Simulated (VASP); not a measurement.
# ZrZn (Pm-3m) in VASP: a series of runs

One crystal, ZrZn, is run at these levels: PBEsol; tasks: single point.

Program: VASP 6.6.1. These are calculated values, not measurements. Logs are shortened: lines on timing, memory, paths and dates and some standing lists are left out, and cuts for length are marked.

### 1 The cell of the first run

The structure is cubic, space group Pm-3m (No. 221). The conventional cell has a = 3.460 Å, b = 3.460 Å, c = 3.460 Å, α = 90.00°, β = 90.00°, γ = 90.00°. Around Zr (site symmetry m-3m) lie 8 Zn at 3.00 Å. Zn (site symmetry m-3m) is surrounded by 8 Zr at 3.00 Å.

### 2 Single point, PBEsol (strained and moved within the space group)

Contents of INCAR:

```
SYSTEM = ZrZn
PREC     = Accurate       ! precision mode
ENCUT    = 520            ! plane-wave cutoff, eV
EDIFF    = 1E-6           ! SCF threshold, eV
ISMEAR   = 0              ! smearing method
SIGMA    = 0.1            ! smearing width, eV
LREAL    = .False.        ! projectors in reciprocal space
LASPH    = .True.         ! aspherical terms in the spheres
NELM     = 100            ! most SCF steps
ALGO     = Normal         ! electronic algorithm
ISIF     = 2              ! what is computed and relaxed
LWAVE    = .False.        ! write WAVECAR
LCHARG   = .False.        ! write CHGCAR
GGA      = PS             ! functional
NBANDS   = 19             ! bands
```

Contents of KPOINTS:

```
Automatic mesh
0
Gamma
  12 12 12
  0 0 0
```

Contents of POSCAR:

```
ZrZn
1.0
    3.4602660000      0.0000000000      0.0000000000
    0.0000000000      3.4602660000      0.0000000000
    0.0000000000      0.0000000000      3.4602660000
Zr Zn
1 1
Direct
    0.5000000000      0.5000000000      0.5000000000
    0.0000000000      0.0000000000      0.0000000000
```

Potentials or basis: VASP PAW PBE potentials, release 64 (Zr_sv, Zn).

On the command line:

```bash
$ cat potpaw_PBE.64/Zr_sv/POTCAR potpaw_PBE.64/Zn/POTCAR > POTCAR
$ mpirun -np 1 vasp_std > vasp.out
```

OUTCAR:

```text
SYSTEM = ZrZn
   PREC = Accurate
   ENCUT = 520
   EDIFF = 1E-6
   ISMEAR = 0
   LREAL = .False.
   LASPH = .True.
   NELM = 100
   ISIF = 2
   GGA = PS

 ion  position               nearest neighbor table
   1  0.500  0.500  0.500-   2 3.00   2 3.00   2 3.00   2 3.00   2 3.00   2 3.00   2 3.00   2 3.00

   2  0.000  0.000  0.000-   1 3.00   1 3.00   1 3.00   1 3.00   1 3.00   1 3.00   1 3.00   1 3.00

  LATTYP: Found a simple cubic cell.
 ALAT       =     3.4602660000

  Lattice vectors:

 A1 = (   3.4602660000,   0.0000000000,   0.0000000000)
 A2 = (   0.0000000000,   3.4602660000,   0.0000000000)
 A3 = (   0.0000000000,   0.0000000000,   3.4602660000)

Analysis of symmetry for initial positions (statically):
=====================================================================
 Subroutine PRICEL returns:
 Original cell was already a primitive cell.

 Routine SETGRP: Setting up the symmetry group for a
 simple cubic supercell.

 Subroutine GETGRP returns: Found 48 space group operations
 (whereof 48 operations were pure point group operations)
 out of a pool of 48 trial point group operations.

The static configuration has the point symmetry O_h .

Analysis of symmetry for dynamics (positions and initial velocities):
=====================================================================
 Subroutine PRICEL returns:
 Original cell was already a primitive cell.

 Routine SETGRP: Setting up the symmetry group for a
 simple cubic supercell.

 Subroutine GETGRP returns: Found 48 space group operations
 (whereof 48 operations were pure point group operations)
 out of a pool of 48 trial point group operations.

The dynamic configuration has the point symmetry O_h .

 Subroutine INISYM returns: Found 48 space group operations
 (whereof 48 operations are pure point group operations),
 and found     1 'primitive' translations

----------------------------------------------------------------------------------------

                                     Primitive cell

  volume of cell :      41.4313

  direct lattice vectors                    reciprocal lattice vectors
     3.460266000  0.000000000  0.000000000     0.288995123  0.000000000  0.000000000
     0.000000000  3.460266000  0.000000000     0.000000000  0.288995123  0.000000000
     0.000000000  0.000000000  3.460266000     0.000000000  0.000000000  0.288995123

  length of vectors
     3.460266000  3.460266000  3.460266000     0.288995123  0.288995123  0.288995123

  position of ions in fractional coordinates (direct lattice)
     0.500000000  0.500000000  0.500000000
     0.000000000  0.000000000  0.000000000

  ion indices of the primitive-cell ions
   primitive index   ion index
                 1           1
                 2           2

----------------------------------------------------------------------------------------

 KPOINTS: Automatic mesh

Automatic generation of k-mesh.
 Grid dimensions read from file:
 generate k-points for:   12   12   12

 Generating k-lattice:

  Cartesian coordinates                     Fractional coordinates (reciprocal lattice)
     0.024082927  0.000000000  0.000000000     0.083333333  0.000000000  0.000000000
     0.000000000  0.024082927  0.000000000     0.000000000  0.083333333  0.000000000
     0.000000000  0.000000000  0.024082927     0.000000000  0.000000000  0.083333333

  Length of vectors
     0.024082927  0.024082927  0.024082927

  Shift w.r.t. Gamma in fractional coordinates (k-lattice)
     0.000000000  0.000000000  0.000000000

 Subroutine IBZKPT returns following result:
 ===========================================

 Found     84 irreducible k-points:

 Following reciprocal coordinates:
            Coordinates               Weight
  0.000000  0.000000  0.000000      1.000000
  0.083333  0.000000  0.000000      6.000000
  0.166667  0.000000  0.000000      6.000000
  0.250000  0.000000  0.000000      6.000000
  0.333333  0.000000  0.000000      6.000000
  0.416667  0.000000  0.000000      6.000000
[... 16 lines left out ...]
  0.333333  0.333333  0.000000     12.000000
  0.416667  0.333333  0.000000     24.000000
 [... further k-points ...]
   k-points           NKPTS =     84   k-points in BZ     NKDIM =     84   number of bands    NBANDS=     19
   number of dos      NEDOS =    301   number of ions     NIONS =      2
   total plane-waves  NPLWV =  21952
   dimension x,y,z NGX =    28 NGY =   28 NGZ =   28
   dimension x,y,z NGXF=    56 NGYF=   56 NGZF=   56
   ions per type =               1   1
   NGX,Y,Z   is equivalent  to a cutoff of  13.45, 13.45, 13.45 a.u.
   NGXF,Y,Z  is equivalent  to a cutoff of  26.90, 26.90, 26.90 a.u.
 SYSTEM =  ZrZn
   PREC   = accura    normal or accurate (medium, high low for compatibility)
   ISTART =      0    job   : 0-new  1-cont  2-samecut
   ICHARG =      2    charge: 1-file 2-atom 10-const
   ISPIN  =      1    spin polarized calculation?
   LNONCOLLINEAR =      F non collinear calculations
   LSORBIT =      F    spin-orbit coupling
   LASPH  =      T    aspherical Exc in radial PAW
   ENCUT  =  520.0 eV  38.22 Ry    6.18 a.u.   6.43  6.43  6.43*2*pi/ulx,y,z
   NELM   =    100;   NELMIN=  2; NELMDL= -5     # of ELM steps
   EDIFF  = 0.1E-05   stopping-criterion for ELM
   LREAL  =      F    real-space projection
   EDIFFG = 0.1E-04   stopping-criterion for IOM
   NSW    =      0    number of steps for IOM
   IBRION =     -1    ionic relax: 0-MD 1-quasi-New 2-CG
   NFREE  =      0    steps in history (QN), initial steepest desc. (CG)
   ISIF   =      2    stress and relaxation
   ISYM   =      2    0-nonsym 1-usesym 2-fastsym
   POTIM  = 0.5000    time-step for ionic-motion
   TEBEG  =    0.0;   TEEND  =   0.0 temperature during run
   PSTRESS=    0.0 pullay stress
   NELECT =      24.0000    total number of electrons
   NUPDOWN=      -1.0000    fix difference up-down
   EMIN   =  10.00;   EMAX   =-10.00  energy-range for DOS
   EFERMI =   0.00;   METHOD = LEGACY
   ISMEAR =     0;   SIGMA  =   0.10  broadening in eV -4-tet -1-fermi 0-gaus
   EFERMI_NEDOS =   21; number of points for ismear=-14 and -15
   IALGO  =     38    algorithm
   IMIX   =      4    mixing-type and parameters
     AMIX     =   0.40;   BMIX     =  1.00
     AMIX_MAG =   1.60;   BMIX_MAG =  1.00
  volume/ion in A,a.u.               =      20.72       139.80
  Fermi-wavevector in a.u.,A,eV,Ry     =   1.364695  2.578901 25.339406  1.862394
  Thomas-Fermi vector in A             =   2.490989
   LORBIT       =      0    0 simple, 1 ext, 2 COOP (PROOUT), +10 PAW based schemes
   GGA     = PS    functional components
   LHFCALC =     F    Hartree Fock is set to
   AEXX    =    0.0000 exact exchange contribution
   IVDW    =     0    specifies the selected vdW correction
   LEPSILON=     F    determine dielectric tensor
   LRPA    =     F    only Hartree local field effects (RPA)
 non-spin polarized calculation
 Gauss-broadening in eV      SIGMA  =   0.10
  energy-cutoff  :      520.00
  volume of cell :       41.43
 maximum number of plane-waves:      1141
 NGX is ok and might be reduce to    28
   NGX = 13   NGY = 13   NGZ = 13

 number of electron      24.0000003 magnetization

 Free energy of the ion-electron system (eV)
  ---------------------------------------------------
  ext. energy  EPLUGINS =         0.00000000
  ---------------------------------------------------
  free energy    TOTEN  =       -11.01351563 eV

  energy without entropy =      -11.01186741  energy(sigma->0) =      -11.01269152

 E-fermi :   5.6903     XC(G=0): -11.0602

 val. band max:        5.5900540857   @ k =   0.5000   0.1667   0.0833
 cond. band min:       5.7573536647   @ k =   0.5000   0.5000   0.5000
 fundamental gap:      0.1672995789
 Fermi energy:         5.6903199468

 k-point     1 :       0.0000    0.0000    0.0000
  band No.  band energies     occupation
      1     -43.4356      2.00000
      2     -21.3346      2.00000
      3     -21.3346      2.00000
      4     -21.3346      2.00000
      5      -1.7295      2.00000
      6      -1.3365      2.00000
[... 11 lines left out ...]
     18      10.6942      0.00000
     19      15.2929      0.00000

 k-point     2 :       0.0833    0.0000    0.0000
  band No.  band energies     occupation
      1     -43.4344      2.00000
      2     -21.3523      2.00000
      3     -21.3331      2.00000
      4     -21.3331      2.00000
      5      -1.6242      2.00000
      6      -1.3301      2.00000
[... 11 lines left out ...]
     18      11.1135      0.00000
     19      15.6958      0.00000

 k-point     3 :       0.1667    0.0000    0.0000
  band No.  band energies     occupation
      1     -43.4310      2.00000
      2     -21.4006      2.00000
      3     -21.3291      2.00000
      4     -21.3291      2.00000
      5      -1.3465      2.00000
      6      -1.3126      2.00000
[... 11 lines left out ...]
     18      11.9902      0.00000
     19      16.3417      0.00000

 k-point     4 :       0.2500    0.0000    0.0000
  band No.  band energies     occupation
      1     -43.4265      2.00000
      2     -21.4657      2.00000
      3     -21.3236      2.00000
      4     -21.3236      2.00000
      5      -1.2886      2.00000
      6      -1.2442      2.00000
[... 11 lines left out ...]
     18      13.0268      0.00000
     19      15.5514      0.00000

 k-point     5 :       0.3333    0.0000    0.0000
  band No.  band energies     occupation
      1     -43.4219      2.00000
      2     -21.5301      2.00000
      3     -21.3181      2.00000
      4     -21.3181      2.00000
      5      -1.2645      2.00000
      6      -1.1905      2.00000
[... 11 lines left out ...]
     18      14.1503      0.00000
     19      14.8031      0.00000
[... 334 lines left out ...]
      2     -21.5588      2.00000
      3     -21.4380      2.00000
      4     -21.3025      2.00000
      5      -1.2630      2.00000
      6      -1.2401      2.00000
[... 11 lines left out ...]
     18      13.9521      0.00000
     19      15.0057      0.00000

 k-point    22 :       0.5000    0.2500    0.0000
  band No.  band energies     occupation
      1     -43.4084      2.00000
      2     -21.5753      2.00000
      3     -21.4361      2.00000
      4     -21.3010      2.00000
      5      -1.2675      2.00000
      6      -1.2394      2.00000
[... 11 lines left out ...]
     18      13.3349      0.00000
     19      15.0966      0.00000

 k-point    23 :       0.3333    0.3333    0.0000
  band No.  band energies     occupation
      1     -43.4085      2.00000
      2     -21.5082      2.00000
      3     -21.5021      2.00000
      4     -21.3010      2.00000
      5      -1.2890      2.00000
      6      -1.2477      2.00000
[... 11 lines left out ...]
     18      13.9317      0.00000
     19      14.6539      0.00000

 k-point    24 :       0.4167    0.3333    0.0000
  band No.  band energies     occupation
      1     -43.4052      2.00000
      2     -21.5499      2.00000
      3     -21.4990      2.00000
      4     -21.2968      2.00000
      5      -1.3146      2.00000
      6      -1.2529      2.00000
[... 11 lines left out ...]
     18      13.1427      0.00000
     19      14.4910      0.00000

 [... further k-points ...]

------------------------ aborting loop because EDIFF is reached ----------------------------------------

  FORCE on cell =-STRESS in cart. coord.  units (eV):
  Direction    XX          YY          ZZ          XY          YZ          ZX
  --------------------------------------------------------------------------------------
  -------------------------------------------------------------------------------------
  Total       -3.2802645     -3.2802645     -3.2802645     -0.0000000     -0.0000000      0.0000000
  in kB     -126.8501497   -126.8501497   -126.8501497     -0.0000000     -0.0000000      0.0000000
  external PRESSURE =    -126.8501497 kB  Pullay stress =       0.0000000 kB

 VOLUME and BASIS-vectors are now :
 -----------------------------------------------------------------------------
  energy-cutoff  :      520.00
  volume of cell :       41.43
      direct lattice vectors                 reciprocal lattice vectors
     3.460266000  0.000000000  0.000000000     0.288995123  0.000000000  0.000000000
     0.000000000  3.460266000  0.000000000     0.000000000  0.288995123  0.000000000
     0.000000000  0.000000000  3.460266000     0.000000000  0.000000000  0.288995123

 POSITION                                       TOTAL-FORCE (eV/Angst)
 -----------------------------------------------------------------------------------
      1.73013      1.73013      1.73013         0.000000      0.000000      0.000000
      0.00000      0.00000      0.00000         0.000000      0.000000      0.000000
 -----------------------------------------------------------------------------------
    total drift:                               -0.000000      0.000000      0.000000

  FREE ENERGIE OF THE ION-ELECTRON SYSTEM (eV)
  ---------------------------------------------------
  free  energy   TOTEN  =       -11.0135156330 eV

  energy  without entropy=      -11.0118674108  energy(sigma->0) =      -11.01269152
```

Run time: 22 s. Hardware: 1 thread of Intel Xeon 6975P-C (Granite Rapids), shared host; peak memory 0.2 GiB.

Results:

```
Free energy            : -11.0135 eV
Pressure               : -12.7 GPa
Band gap on the k mesh : none (metal or under the smearing width)
```

Caveat: the PAW data sets were made with another functional, which shifts forces and pressure a little.

(Continued in part 2 of 2.)
